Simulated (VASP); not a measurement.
# PrSi2Mo2C (P4/mmm) in VASP: relaxation of cell and atoms with LDA

Aim: the relaxation of cell and atoms of PrSi2Mo2C with LDA.

All numbers are computed with VASP 6.6.1; they aren't measurements. Logs are shortened: lines on timing, memory, paths and dates and some standing lists are left out, and cuts for length are marked.

### 1 The cell of the first run

Symmetry: P4/mmm, No. 123, tetragonal system. Conventional cell: a = 4.214 Å, b = 4.214 Å, c = 5.409 Å, α = 90.00°, β = 90.00°, γ = 90.00°. Pr (site symmetry 4/mmm) has 2 C at 2.70 Å and 8 Si at 3.21 Å and 8 Mo at 3.43 Å within 3.6 Å. Si (site symmetry 4mm) has 2 Si at 2.39 to 3.02 Å and 4 Mo at 2.59 Å and 4 Pr at 3.21 Å and 4 C at 3.34 Å within 3.4 Å. Mo (site symmetry mmm) has 2 C at 2.11 Å and 4 Si at 2.59 Å within 2.8 Å. Within 2.8 Å of C (site symmetry 4/mmm) lie 4 Mo at 2.11 Å and 2 Pr at 2.70 Å.

### 2 Relaxation of cell and atoms, LDA, collinear spin, ferromagnetic start

Input file INCAR:

```
ALGO = Normal
EDIFF = 1E-6
EDIFFG = -0.005
ENCUT = 600
GGA = CA
IBRION = 2
ISIF = 3
ISMEAR = 0
ISPIN = 2
KPAR = 4
LASPH = T
LCHARG = F
LMAXMIX = 6
LORBIT = 11
LREAL = F
LWAVE = F
MAGMOM = 2 0 0 0 0 0
NELM = 150
NSW = 80
PREC = Accurate
SIGMA = 0.1
```

Input file KPOINTS:

```
k-points
0
Gamma
  8 8 6
```

Input file POSCAR:

```
PrSi2Mo2C
1.0
    4.2139000000      0.0000000000      0.0000000000
    0.0000000000      4.2139000000      0.0000000000
    0.0000000000      0.0000000000      5.4093000000
Pr Si Mo C
1 2 2 1
Direct
    0.0000000000      0.0000000000      0.5000000000
    0.5000000000      0.5000000000      0.2788000000
    0.5000000000      0.5000000000      0.7212000000
    0.0000000000      0.5000000000      0.0000000000
    0.5000000000      0.0000000000      0.0000000000
    0.0000000000      0.0000000000      0.0000000000
```

Potentials or basis: VASP PAW PBE potentials, release 64 (Pr, Si, Mo_sv, C).

Run with:

```console
$ cat potpaw_PBE.64/Pr/POTCAR potpaw_PBE.64/Si/POTCAR potpaw_PBE.64/Mo_sv/POTCAR potpaw_PBE.64/C/POTCAR > POTCAR
$ mpirun -np 4 vasp_std > vasp.out
```

OUTCAR:

```text
EDIFF = 1E-6
   EDIFFG = -0.005
   ENCUT = 600
   GGA = CA
   IBRION = 2
   ISIF = 3
   ISMEAR = 0
   ISPIN = 2
   LASPH = T
   LORBIT = 11
   LREAL = F
   NELM = 150
   NSW = 80
   PREC = Accurate

 ion  position               nearest neighbor table
   1  0.000  0.000  0.500-   6 2.70   6 2.70   2 3.21   3 3.21   2 3.21   3 3.21   2 3.21   3 3.21
                             2 3.21   3 3.21   4 3.43   4 3.43   5 3.43   5 3.43   5 3.43   5 3.43
   2  0.500  0.500  0.279-   3 2.39   4 2.59   5 2.59   5 2.59   4 2.59   3 3.02   1 3.21   1 3.21
                             1 3.21   1 3.21
   3  0.500  0.500  0.721-   2 2.39   4 2.59   5 2.59   5 2.59   4 2.59   2 3.02   1 3.21   1 3.21
                             1 3.21   1 3.21
   4  0.000  0.500  0.000-   6 2.11   6 2.11   2 2.59   3 2.59   2 2.59   3 2.59   5 2.98   5 2.98
                             5 2.98   5 2.98   1 3.43   1 3.43   1 3.43   1 3.43
   5  0.500  0.000  0.000-   6 2.11   6 2.11   2 2.59   2 2.59   3 2.59   3 2.59   4 2.98   4 2.98
                             4 2.98   4 2.98   1 3.43   1 3.43   1 3.43   1 3.43
   6  0.000  0.000  0.000-   4 2.11   5 2.11   4 2.11   5 2.11   1 2.70   1 2.70

  LATTYP: Found a simple tetragonal cell.
 ALAT       =     4.2139000000
 C/A-ratio  =     1.2836802012

  Lattice vectors:

 A1 = (   4.2139000000,   0.0000000000,   0.0000000000)
 A2 = (   0.0000000000,   4.2139000000,   0.0000000000)
 A3 = (   0.0000000000,   0.0000000000,   5.4093000000)

Analysis of symmetry for initial positions (statically):
=====================================================================
 Subroutine PRICEL returns:
 Original cell was already a primitive cell.

 Routine SETGRP: Setting up the symmetry group for a
 simple tetragonal supercell.

 Subroutine GETGRP returns: Found 16 space group operations
 (whereof 16 operations were pure point group operations)
 out of a pool of 16 trial point group operations.

The static configuration has the point symmetry D_4h.

Analysis of symmetry for dynamics (positions and initial velocities):
=====================================================================
 Subroutine PRICEL returns:
 Original cell was already a primitive cell.

 Routine SETGRP: Setting up the symmetry group for a
 simple tetragonal supercell.

 Subroutine GETGRP returns: Found 16 space group operations
 (whereof 16 operations were pure point group operations)
 out of a pool of 16 trial point group operations.

The dynamic configuration has the point symmetry D_4h.
[... 139 lines left out ...]
   IMIX   =      4    mixing-type and parameters
     AMIX     =   0.40;   BMIX     =  1.00
     AMIX_MAG =   1.60;   BMIX_MAG =  1.00
  volume/ion in A,a.u.               =      16.01       108.03
  Fermi-wavevector in a.u.,A,eV,Ry     =   1.342756  2.537440 24.531201  1.802992
  Thomas-Fermi vector in A             =   2.470884
   LORBIT       =     11    0 simple, 1 ext, 2 COOP (PROOUT), +10 PAW based schemes
   GGA     = CA    functional components
   LHFCALC =     F    Hartree Fock is set to
   AEXX    =    0.0000 exact exchange contribution
   IVDW    =     0    specifies the selected vdW correction
   LEPSILON=     F    determine dielectric tensor
   LRPA    =     F    only Hartree local field effects (RPA)
 conjugate gradient relaxation of ions
 spin polarized calculation
 Gauss-broadening in eV      SIGMA  =   0.10
  energy-cutoff  :      600.00
  volume of cell :       96.05
 maximum number of plane-waves:      3241
 NGX is ok and might be reduce to    36
   NGX = 17   NGY = 17   NGZ = 21

--------------------------------------- Ionic step        1  -------------------------------------------

 number of electron      53.0000001 magnetization       0.0086157

 number of electron      53.0000001 magnetization      -0.0230239

 Free energy of the ion-electron system (eV)
  ---------------------------------------------------
  ext. energy  EPLUGINS =         0.00000000
  ---------------------------------------------------
  free energy    TOTEN  =       -55.44455850 eV

  energy without entropy =      -55.36780424  energy(sigma->0) =      -55.40618137

 E-fermi :   9.4472     XC(G=0): -12.0191

 val. band max:        9.4463096970   @ k =   0.2500   0.0000   0.5000
 cond. band min:       9.4496851416   @ k =   0.5000   0.3750   0.5000
 fundamental gap:      0.0033754446
 Fermi energy:         9.4471603669

 spin component 1

 k-point     1 :       0.0000    0.0000    0.0000
  band No.  band energies     occupation
      1     -51.1752      1.00000
      2     -51.0849      1.00000
      3     -25.9714      1.00000
      4     -25.7318      1.00000
      5     -25.7318      1.00000
      6     -25.4757      1.00000
[... 1792 lines left out ...]
  FREE ENERGIE OF THE ION-ELECTRON SYSTEM (eV)
  ---------------------------------------------------
  free  energy   TOTEN  =       -55.6080676302 eV

  energy  without entropy=      -55.5340891408  energy(sigma->0) =      -55.57107839

[... ionic steps 4 to 9 ...]

--------------------------------------- Ionic step       10  -------------------------------------------

 number of electron      52.9999997 magnetization      -0.0006531

 number of electron      52.9999997 magnetization       0.0000978
[... 79 lines left out ...]
 number of electron      52.9999997 magnetization       0.0001551

 number of electron      52.9999997 magnetization      -0.0001521

 Free energy of the ion-electron system (eV)
  ---------------------------------------------------
  ext. energy  EPLUGINS =         0.00000000
  ---------------------------------------------------
  free energy    TOTEN  =       -55.62151316 eV

  energy without entropy =      -55.54994906  energy(sigma->0) =      -55.58573111

 E-fermi :  10.1359     XC(G=0): -12.3030

 val. band max:       10.1351031968   @ k =   0.5000   0.3750   0.3333
 cond. band min:      10.1371618471   @ k =   0.5000   0.3750   0.1667
 fundamental gap:      0.0020586503
 Fermi energy:        10.1358837295

 spin component 1

 k-point     1 :       0.0000    0.0000    0.0000
  band No.  band energies     occupation
      1     -50.4189      1.00000
      2     -50.3118      1.00000
      3     -25.1980      1.00000
      4     -25.0392      1.00000
      5     -25.0392      1.00000
      6     -24.7331      1.00000
[... 1708 lines left out ...]
  FREE ENERGIE OF THE ION-ELECTRON SYSTEM (eV)
  ---------------------------------------------------
  free  energy   TOTEN  =       -55.6215131622 eV

  energy  without entropy=      -55.5499490555  energy(sigma->0) =      -55.58573111

 reached required accuracy - stopping structural energy minimisation

 total charge

# of ion       s       p       d       f       tot
--------------------------------------------------
    1        1.938   5.312   0.610   2.026   9.886
    2        0.759   0.948   0.000   0.000   1.707
    3        0.759   0.948   0.000   0.000   1.707
    4        2.332   6.244   4.132   0.000  12.707
    5        2.332   6.244   4.132   0.000  12.707
    6        0.889   1.510   0.000   0.000   2.399
--------------------------------------------------
tot          9.009  21.204   8.874   2.026  41.114

 magnetization (x)

# of ion       s       p       d       f       tot
--------------------------------------------------
    1        0.000   0.000   0.000   0.000   0.000
    2       -0.000   0.000   0.000   0.000   0.000
    3       -0.000   0.000   0.000   0.000   0.000
    4       -0.000   0.000   0.000   0.000   0.000
    5       -0.000   0.000   0.000   0.000   0.000
    6       -0.000  -0.000   0.000   0.000  -0.000
--------------------------------------------------
tot          0.000   0.000   0.000   0.000   0.000
```

CONTCAR:

```text
PrSi2Mo2C
   1.00000000000000
     4.1617165424504163    0.0000000000000000    0.0000000000000000
    -0.0000000000000000    4.1617165424504163   -0.0000000000000000
     0.0000000000000000   -0.0000000000000000    5.2363697554817881
  Pr              Si              Mo              C
     1     2     2     1
Direct
     1.0000000000000000    0.0000000000000000    0.5000000000000000
     0.5000000000000000    0.5000000000000000    0.2797016961401389
     0.5000000000000000    0.5000000000000000    0.7202983038598610
     0.0000000000000000    0.5000000000000000    0.0000000000000000
     0.5000000000000000    0.0000000000000000    0.0000000000000000
     0.0000000000000000    0.0000000000000000    0.0000000000000000

  0.00000000E+00  0.00000000E+00  0.00000000E+00
  0.00000000E+00  0.00000000E+00  0.00000000E+00
  0.00000000E+00  0.00000000E+00  0.00000000E+00
  0.00000000E+00  0.00000000E+00  0.00000000E+00
  0.00000000E+00  0.00000000E+00  0.00000000E+00
  0.00000000E+00  0.00000000E+00  0.00000000E+00
```

Run time: 15 min. Hardware: 4 MPI ranks of Intel Xeon 6975P-C (Granite Rapids), shared host; peak memory 0.51 GiB.

What came out:

* Free energy: -55.6215 eV
* Relaxed volume: 15.12 Å³/atom
* Relaxed cell: a = 4.162 Å, b = 4.162 Å, c = 5.236 Å, α = 90.00°, β = 90.00°, γ = 90.00°
* Space group after relaxing (to 0.1 Å): P4/mmm (No. 123)
* Energy gained by relaxing: 29.5 meV/atom
* Ionic steps: 12
* Pressure after relaxing: 0.0 GPa
* Net moment: 0.00 μB per cell
* Valence electrons inside the program's atomic spheres: Pr 9.89; Si 1.71; Mo 12.71; C 2.40

Step by step:
```csv
step,energy change (eV),largest force (eV/Å),pressure (GPa),volume (Å³)
1,0.0000,0.0285,-9.45,96.05
2,0.2583,0.6466,20.42,83.51
3,-0.1635,0.2636,-0.04,90.96
4,-0.1636,0.2690,0.25,90.84
5,-0.1750,0.1947,0.12,90.57
6,-0.1766,0.0700,0.14,90.64
7,-0.1769,0.0283,-0.22,90.78
8,-0.1769,0.0293,-0.21,90.78
9,-0.1769,0.0297,0.16,90.64
10,-0.1770,0.0049,-0.01,90.70
11,-0.1770,0.0057,0.00,90.70
12,-0.1770,0.0004,-0.04,90.69
```

Final structure:
```
Pr Si Mo C
1.0
     4.16172    0.00000    0.00000
     0.00000    4.16172    0.00000
     0.00000    0.00000    5.23637
Pr Si Mo C
1 2 2 1
Direct
  0.00000 0.00000 0.50000
  0.50000 0.50000 0.27970
  0.50000 0.50000 0.72030
  0.00000 0.50000 0.00000
  0.50000 0.00000 0.00000
  0.00000 0.00000 0.00000
```

Levels at points of the mesh, in eV from the Fermi level:
Spin up:
| k point | band 22 | band 23 | band 24 | band 25 | band 26 | band 27 | band 28 | band 29 | band 30 | band 31 |
| --- | --- | --- | --- | --- | --- | --- | --- | --- | --- | --- |
| (0.00, 0.00, 0.00) | -2.24 | -1.38 | -0.96 | -0.60 | -0.60 | -0.12 | -0.12 | 0.06 | 0.12 | 0.43 |
| (0.50, 0.00, 0.00) | -2.96 | -1.93 | -1.23 | -0.89 | -0.39 | -0.19 | 0.12 | 0.15 | 0.20 | 0.27 |
| (0.50, 0.50, 0.00) | -1.72 | -1.72 | -1.46 | -1.46 | 0.02 | 0.12 | 0.16 | 0.16 | 0.19 | 0.19 |
| (0.00, 0.00, 0.50) | -2.53 | -0.86 | -0.55 | -0.52 | -0.52 | 0.20 | 0.26 | 0.26 | 0.33 | 0.68 |
| (0.50, 0.00, 0.50) | -2.51 | -2.44 | -2.40 | -1.22 | -0.78 | 0.03 | 0.20 | 0.22 | 0.25 | 0.27 |
| (0.50, 0.50, 0.50) | -1.85 | -1.85 | -1.62 | -1.62 | 0.06 | 0.11 | 0.11 | 0.16 | 0.16 | 0.24 |
Spin down:
```
           k point  band 23  band 24  band 25  band 26  band 27  band 28  band 29  band 30
(0.00, 0.00, 0.00)    -1.38    -0.96    -0.60    -0.60    -0.12    -0.12     0.07     0.12
(0.50, 0.00, 0.00)    -1.93    -1.23    -0.89    -0.39    -0.19     0.13     0.15     0.20
(0.50, 0.50, 0.00)    -1.72    -1.46    -1.46     0.03     0.12     0.16     0.16     0.19
(0.00, 0.00, 0.50)    -0.86    -0.55    -0.52    -0.52     0.19     0.26     0.26     0.33
(0.50, 0.00, 0.50)    -2.44    -2.40    -1.22    -0.78     0.03     0.19     0.22     0.25
(0.50, 0.50, 0.50)    -1.85    -1.62    -1.62     0.05     0.11     0.11     0.16     0.16
```

Caveat: the magnetic or orbital state may not be the lowest; the moments typed at the start vanished in this run; the PAW data sets were made with another functional, which shifts forces and pressure a little; spin-orbit coupling is left out, which moves the levels of the heavy elements; semilocal functionals describe open f shells poorly, which spoils levels, moments and volumes.
